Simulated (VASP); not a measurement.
# LaCoNi4 (Cmmm) in VASP: single point with r2SCAN

Aim: the single point of LaCoNi4 with r2SCAN.

Everything below comes from runs of VASP 6.6.1. Logs are shortened: lines on timing, memory, paths and dates and some standing lists are left out, and cuts for length are marked.

**1. The cell of the first run**

Symmetry: Cmmm, No. 65, orthorhombic system. The conventional cell has a = 5.049 Å, b = 8.548 Å, c = 3.975 Å, α = 90.00°, β = 90.00°, γ = 90.00°. Within 3.8 Å of La (site symmetry mmm) lie 14 Ni at 2.88 to 3.18 Å and 4 Co at 3.21 Å. Co (site symmetry mmm) has 8 Ni at 2.43 to 2.48 Å within 3.2 Å. Within 3.2 Å of Ni (site symmetry m2m) lie 2 Co at 2.43 Å and 7 Ni at 2.47 to 2.93 Å and 3 La at 2.88 Å. Ni (site symmetry 2/m) has 6 Ni at 2.47 to 2.52 Å and 2 Co at 2.48 Å and 4 La at 3.18 Å within 3.3 Å.

**2. Single point, r2SCAN, collinear spin, ferromagnetic start**

Contents of POSCAR:

```
LaCoNi4
1.0
    2.5245040000     -4.2741730000      0.0000000000
    2.5245040000      4.2741730000      0.0000000000
    0.0000000000      0.0000000000      3.9753760000
La Co Ni
1 1 4
Direct
    0.0000000000      0.0000000000      0.0000000000
    0.5000000000      0.5000000000      0.5000000000
    0.3369980000      0.6630020000      0.0000000000
    0.6630020000      0.3369980000      0.0000000000
    0.5000000000      0.0000000000      0.5000000000
    0.0000000000      0.5000000000      0.5000000000
```

Contents of INCAR.step1:

```
PREC = Accurate ; ENCUT = 520
ISMEAR = -1 ; SIGMA = 0.15
LREAL = F ; LASPH = T
NELM = 150 ; ISPIN = 2
MAGMOM = 0 1.9 0.5 0.5 0.5 0.5 ; LMAXMIX = 6
NBANDS = 43 ; GGA = PE
ALGO = Normal ; EDIFF = 1E-4
LWAVE = T ; LCHARG = F
KPAR = 4
```

Contents of INCAR.step2:

```
PREC = Accurate ; ENCUT = 520
EDIFF = 1E-7 ; ISMEAR = -1
SIGMA = 0.15 ; LREAL = F
LASPH = T ; NELM = 150
ALGO = Normal ; ISIF = 2
LWAVE = F ; LCHARG = F
ISPIN = 2 ; MAGMOM = 0 1.9 0.5 0.5 0.5 0.5
LORBIT = 11 ; LMAXMIX = 6
METAGGA = R2SCAN ; LMIXTAU = T
NBANDS = 43 ; ISTART = 1
KPAR = 4
```

Contents of KPOINTS:

```
Automatic mesh
0
Gamma
  8 8 8
```

Potentials or basis: VASP PAW PBE potentials, release 64 (La, Co, Ni).

On the command line:

```sh
$ cat potpaw_PBE.64/La/POTCAR potpaw_PBE.64/Co/POTCAR potpaw_PBE.64/Ni/POTCAR > POTCAR
$ cp INCAR.step1 INCAR
$ mpirun -np 4 vasp_std > vasp.out
$ cp INCAR.step2 INCAR
$ mpirun -np 4 vasp_std > vasp.out
```

OUTCAR:

```text
PREC = Accurate
   ENCUT = 520
   EDIFF = 1E-7
   ISMEAR = -1
   LREAL = F
   LASPH = T
   NELM = 150
   ISIF = 2
   ISPIN = 2
   LORBIT = 11
   METAGGA = R2SCAN
   ISTART = 1

 ion  position               nearest neighbor table
   1  0.000  0.000  0.000-   3 2.88   4 2.88   4 2.88   3 2.88   4 2.88   3 2.88   5 3.18   6 3.18
                             5 3.18   6 3.18   6 3.18   6 3.18   5 3.18   5 3.18   2 3.21   2 3.21
   2  0.500  0.500  0.500-   3 2.43   4 2.43   3 2.43   4 2.43   5 2.48   6 2.48   5 2.48   6 2.48
                             1 3.21   1 3.21   1 3.21   1 3.21
   3  0.337  0.663  0.000-   2 2.43   2 2.43   6 2.47   5 2.47   5 2.47   6 2.47   4 2.79   1 2.88
                             1 2.88   1 2.88   4 2.93   4 2.93
   4  0.663  0.337  0.000-   2 2.43   2 2.43   6 2.47   5 2.47   5 2.47   6 2.47   3 2.79   1 2.88
                             1 2.88   1 2.88   3 2.93   3 2.93
   5  0.500  0.000  0.500-   3 2.47   4 2.47   3 2.47   4 2.47   2 2.48   2 2.48   6 2.52   6 2.52
                             1 3.18   1 3.18   1 3.18   1 3.18
   6  0.000  0.500  0.500-   3 2.47   4 2.47   3 2.47   4 2.47   2 2.48   2 2.48   5 2.52   5 2.52
                             1 3.18   1 3.18   1 3.18   1 3.18

  LATTYP: Found a base centered orthorhombic cell.
 ALAT       =     5.0490080000
 B/A-ratio  =     1.6930743623
 C/A-ratio  =     0.7873578335

  Lattice vectors:

 A1 = (   2.5245040000,  -4.2741730000,   0.0000000000)
 A2 = (   2.5245040000,   4.2741730000,   0.0000000000)
 A3 = (   0.0000000000,   0.0000000000,   3.9753760000)

Analysis of symmetry for initial positions (statically):
=====================================================================
 Subroutine PRICEL returns:
 Original cell was already a primitive cell.

 Routine SETGRP: Setting up the symmetry group for a
 base centered orthorhombic supercell.

 Subroutine GETGRP returns: Found  8 space group operations
 (whereof  8 operations were pure point group operations)
 out of a pool of  8 trial point group operations.

The static configuration has the point symmetry D_2h.

Analysis of symmetry for dynamics (positions and initial velocities):
=====================================================================
 Subroutine PRICEL returns:
 Original cell was already a primitive cell.

 Routine SETGRP: Setting up the symmetry group for a
 base centered orthorhombic supercell.

 Subroutine GETGRP returns: Found  8 space group operations
 (whereof  8 operations were pure point group operations)
 out of a pool of  8 trial point group operations.

The dynamic configuration has the point symmetry D_2h.

Analysis of structural, dynamic, and magnetic symmetry:
=====================================================================
 Subroutine PRICEL returns:
 Original cell was already a primitive cell.

 Routine SETGRP: Setting up the symmetry group for a
 base centered orthorhombic supercell.

 Subroutine GETGRP returns: Found  8 space group operations
 (whereof  8 operations were pure point group operations)
 out of a pool of  8 trial point group operations.

The overall configuration has the point symmetry D_2h.

 Subroutine INISYM returns: Found  8 space group operations
 (whereof  8 operations are pure point group operations),
 and found     1 'primitive' translations

----------------------------------------------------------------------------------------

                                     Primitive cell

  volume of cell :      85.7899

  direct lattice vectors                    reciprocal lattice vectors
     2.524504000 -4.274173000  0.000000000     0.198058708 -0.116981694  0.000000000
     2.524504000  4.274173000  0.000000000     0.198058708  0.116981694  0.000000000
     0.000000000  0.000000000  3.975376000     0.000000000  0.000000000  0.251548533

  length of vectors
     4.964038203  4.964038203  3.975376000     0.230026017  0.230026017  0.251548533

  position of ions in fractional coordinates (direct lattice)
     0.000000000  0.000000000  0.000000000
     0.500000000  0.500000000  0.500000000
     0.336998000  0.663002000  0.000000000
     0.663002000  0.336998000  0.000000000
     0.500000000  0.000000000  0.500000000
     0.000000000  0.500000000  0.500000000

  ion indices of the primitive-cell ions
   primitive index   ion index
                 1           1
                 2           2
                 3           3
[... 62 lines left out ...]
   ions per type =               1   1   4
   NGX,Y,Z   is equivalent  to a cutoff of  13.40, 13.40, 12.55 a.u.
   NGXF,Y,Z  is equivalent  to a cutoff of  26.79, 26.79, 25.09 a.u.
 SYSTEM =  unknown system
   PREC   = accura    normal or accurate (medium, high low for compatibility)
   ISTART =      1    job   : 0-new  1-cont  2-samecut
   ICHARG =      0    charge: 1-file 2-atom 10-const
   ISPIN  =      2    spin polarized calculation?
   LNONCOLLINEAR =      F non collinear calculations
   LSORBIT =      F    spin-orbit coupling
   LASPH  =      T    aspherical Exc in radial PAW
   ENCUT  =  520.0 eV  38.22 Ry    6.18 a.u.   9.23  9.23  7.39*2*pi/ulx,y,z
   NELM   =    150;   NELMIN=  2; NELMDL=  0     # of ELM steps
   EDIFF  = 0.1E-06   stopping-criterion for ELM
   LREAL  =      F    real-space projection
   EDIFFG = 0.1E-05   stopping-criterion for IOM
   NSW    =      0    number of steps for IOM
   IBRION =     -1    ionic relax: 0-MD 1-quasi-New 2-CG
   NFREE  =      0    steps in history (QN), initial steepest desc. (CG)
   ISIF   =      2    stress and relaxation
   ISYM   =      2    0-nonsym 1-usesym 2-fastsym
   POTIM  = 0.5000    time-step for ionic-motion
   TEBEG  =    0.0;   TEEND  =   0.0 temperature during run
   PSTRESS=    0.0 pullay stress
   NELECT =      60.0000    total number of electrons
   NUPDOWN=      -1.0000    fix difference up-down
   EMIN   =  10.00;   EMAX   =-10.00  energy-range for DOS
   EFERMI =   0.00;   METHOD = LEGACY
   ISMEAR =    -1;   SIGMA  =   0.15  broadening in eV -4-tet -1-fermi 0-gaus
   EFERMI_NEDOS =   21; number of points for ismear=-14 and -15
   IALGO  =     38    algorithm
   IMIX   =      4    mixing-type and parameters
     AMIX     =   0.40;   BMIX     =  1.00
     AMIX_MAG =   1.60;   BMIX_MAG =  1.00
  volume/ion in A,a.u.               =      14.30        96.49
  Fermi-wavevector in a.u.,A,eV,Ry     =   1.453159  2.746072 28.731028  2.111671
  Thomas-Fermi vector in A             =   2.570458
   LORBIT       =     11    0 simple, 1 ext, 2 COOP (PROOUT), +10 PAW based schemes
   METAGGA = R2SCAN    functional components
   LHFCALC =     F    Hartree Fock is set to
   AEXX    =    0.0000 exact exchange contribution
   IVDW    =     0    specifies the selected vdW correction
   LEPSILON=     F    determine dielectric tensor
   LRPA    =     F    only Hartree local field effects (RPA)
 spin polarized calculation
  energy-cutoff  :      520.00
  volume of cell :       85.79
 maximum number of plane-waves:      2346
 NGX is ok and might be reduce to    40
   NGX = 19   NGY = 19   NGZ = 15

 number of electron      59.9999986 magnetization       3.1158323

 Free energy of the ion-electron system (eV)
  ---------------------------------------------------
  ext. energy  EPLUGINS =         0.00000000
  ---------------------------------------------------
  free energy    TOTEN  =       -92.02263823 eV

  energy without entropy =      -91.62631906  energy(sigma->0) =      -91.82447865

 E-fermi :   9.3447     XC(G=0): -13.1154

 val. band max:        9.3445887815   @ k =  -0.3750   0.1250   0.5000
 cond. band min:       9.3496760763   @ k =  -0.2500   0.1250   0.1250
 fundamental gap:      0.0050872948
 Fermi energy:         9.3446531798

 spin component 1

 k-point     1 :       0.0000    0.0000    0.0000
  band No.  band energies     occupation
      1     -23.5797      1.00000
      2      -7.0740      1.00000
      3      -7.0548      1.00000
      4      -6.7737      1.00000
      5       1.5864      1.00000
      6       4.5813      1.00000
[... 1069 lines left out ...]
     41      12.9805      0.00000
     42      13.1766      0.00000

 [... further k-points ...]

 spin component 2

 k-point     1 :       0.0000    0.0000    0.0000
  band No.  band energies     occupation
      1     -23.6748      1.00000
      2      -7.2109      1.00000
      3      -7.1750      1.00000
      4      -6.8833      1.00000
      5       1.3524      1.00000
      6       5.2495      1.00000
[... 1069 lines left out ...]
     41      12.9470      0.00000
     42      13.1453      0.00000

 [... further k-points ...]

 [bands above 42 left out]

------------------------ aborting loop because EDIFF is reached ----------------------------------------

  FORCE on cell =-STRESS in cart. coord.  units (eV):
  Direction    XX          YY          ZZ          XY          YZ          ZX
  --------------------------------------------------------------------------------------
  -------------------------------------------------------------------------------------
  Total        0.2724489     -1.1803529     -0.6637098     -0.0000000      0.0000000      0.0000000
  in kB        5.0881434    -22.0437811    -12.3951682     -0.0000000      0.0000000      0.0000000
  external PRESSURE =      -9.7836019 kB  Pullay stress =       0.0000000 kB

 VOLUME and BASIS-vectors are now :
 -----------------------------------------------------------------------------
  energy-cutoff  :      520.00
  volume of cell :       85.79
      direct lattice vectors                 reciprocal lattice vectors
     2.524504000 -4.274173000  0.000000000     0.198058708 -0.116981694  0.000000000
     2.524504000  4.274173000  0.000000000     0.198058708  0.116981694  0.000000000
     0.000000000  0.000000000  3.975376000     0.000000000  0.000000000  0.251548533

 POSITION                                       TOTAL-FORCE (eV/Angst)
 -----------------------------------------------------------------------------------
      0.00000      0.00000      0.00000         0.000000      0.000000      0.000000
      2.52450      0.00000      1.98769         0.000000      0.000000      0.000000
      2.52450      1.39340      0.00000         0.000000     -0.117248      0.000000
      2.52450     -1.39340      0.00000         0.000000      0.117248      0.000000
      1.26225     -2.13709      1.98769         0.000000      0.000000      0.000000
      1.26225      2.13709      1.98769         0.000000      0.000000      0.000000
 -----------------------------------------------------------------------------------
    total drift:                                0.000000     -0.000000      0.000000

  FREE ENERGIE OF THE ION-ELECTRON SYSTEM (eV)
  ---------------------------------------------------
  free  energy   TOTEN  =       -92.0226382332 eV

  energy  without entropy=      -91.6263190629  energy(sigma->0) =      -91.82447865

 total charge

# of ion       s       p       d       f       tot
--------------------------------------------------
    1        2.024   5.648   0.798   0.180   8.650
    2        0.532   0.483   7.169   0.000   8.184
    3        0.555   0.450   8.378   0.000   9.384
    4        0.555   0.450   8.378   0.000   9.384
    5        0.544   0.462   8.334   0.000   9.339
    6        0.544   0.462   8.334   0.000   9.339
--------------------------------------------------
tot          4.755   7.954  41.392   0.180  54.281

 magnetization (x)

# of ion       s       p       d       f       tot
--------------------------------------------------
    1       -0.004  -0.016  -0.106  -0.028  -0.154
    2        0.010  -0.017   1.852   0.000   1.845
    3       -0.008  -0.045   0.474   0.000   0.421
    4       -0.008  -0.045   0.474   0.000   0.421
    5       -0.011  -0.043   0.500   0.000   0.446
    6       -0.011  -0.043   0.500   0.000   0.446
--------------------------------------------------
tot         -0.033  -0.209   3.694  -0.028   3.424
```

Wall time 27 min (4 MPI ranks of Intel Xeon Platinum 8259CL at 2.50GHz (Skylake/Cascade Lake), shared host); peak memory 0.74 GiB.

Results:

| Property | Result |
| --- | --- |
| Free energy | -92.0226 eV |
| Pressure | -1.0 GPa |
| Largest force | 0.117 eV/Å |
| Net moment | 3.12 μB per cell |
| Site moments | La -0.15; Co +1.84; Ni +0.42, +0.45 μB |
| Valence electrons inside the program's atomic spheres | La 8.65; Co 8.18; Ni 9.38, 9.34 |

Forces on the atoms (eV/Å):
```
La   0.000  0.000  0.000
Co   0.000  0.000  0.000
Ni   0.000 -0.117  0.000
Ni   0.000  0.117  0.000
Ni   0.000  0.000  0.000
Ni   0.000  0.000  0.000
```

Stress tensor (GPa, compression positive):
```
 0.51  0.00  0.00
 0.00 -2.20  0.00
 0.00  0.00 -1.24
```

Levels at points of the mesh, in eV from the Fermi level:
Spin up:
```tsv
k point	band 28	band 29	band 30	band 31	band 32	band 33	band 34	band 35	band 36	band 37
(0.00, 0.00, 0.00)	-0.75	-0.68	-0.66	0.34	0.92	0.94	1.47	1.92	2.31	2.47
(0.50, 0.00, 0.00)	-1.28	-1.26	-1.15	-0.69	0.14	1.59	1.87	2.66	3.17	3.23
(0.50, 0.50, 0.00)	-1.34	-1.24	-1.08	-0.66	-0.07	1.48	1.94	2.70	3.06	3.19
(0.00, 0.00, 0.50)	-1.05	-0.79	-0.71	-0.62	-0.20	-0.12	0.63	0.64	0.75	3.13
(0.50, 0.00, 0.50)	-1.22	-1.22	-0.76	-0.76	-0.33	-0.11	1.59	2.37	2.65	3.36
(0.50, 0.50, 0.50)	-1.04	-1.02	-0.93	-0.64	-0.39	-0.07	1.56	2.36	2.69	3.36
```
Spin down:
```csv
k point,band 24,band 25,band 26,band 27,band 28,band 29,band 30,band 31,band 32,band 33
"(0.00, 0.00, 0.00)",-0.68,-0.57,-0.24,0.15,0.45,0.57,0.65,0.72,1.24,1.63
"(0.50, 0.00, 0.00)",-0.89,-0.86,-0.75,-0.66,-0.62,0.07,0.25,0.40,0.68,2.09
"(0.50, 0.50, 0.00)",-0.90,-0.78,-0.69,-0.63,-0.55,-0.37,0.28,0.44,0.60,1.86
"(0.00, 0.00, 0.50)",-0.70,-0.47,-0.30,-0.19,-0.15,-0.02,0.34,0.46,0.57,0.64
"(0.50, 0.00, 0.50)",-0.83,-0.68,-0.59,-0.29,-0.26,0.09,0.14,0.26,0.65,1.01
"(0.50, 0.50, 0.50)",-0.87,-0.69,-0.46,-0.32,-0.28,-0.17,0.30,0.32,0.51,0.67
```

Caveat: the PAW data sets were made with another functional, which shifts forces and pressure a little; spin-orbit coupling is left out, which moves the levels of the heavy elements.
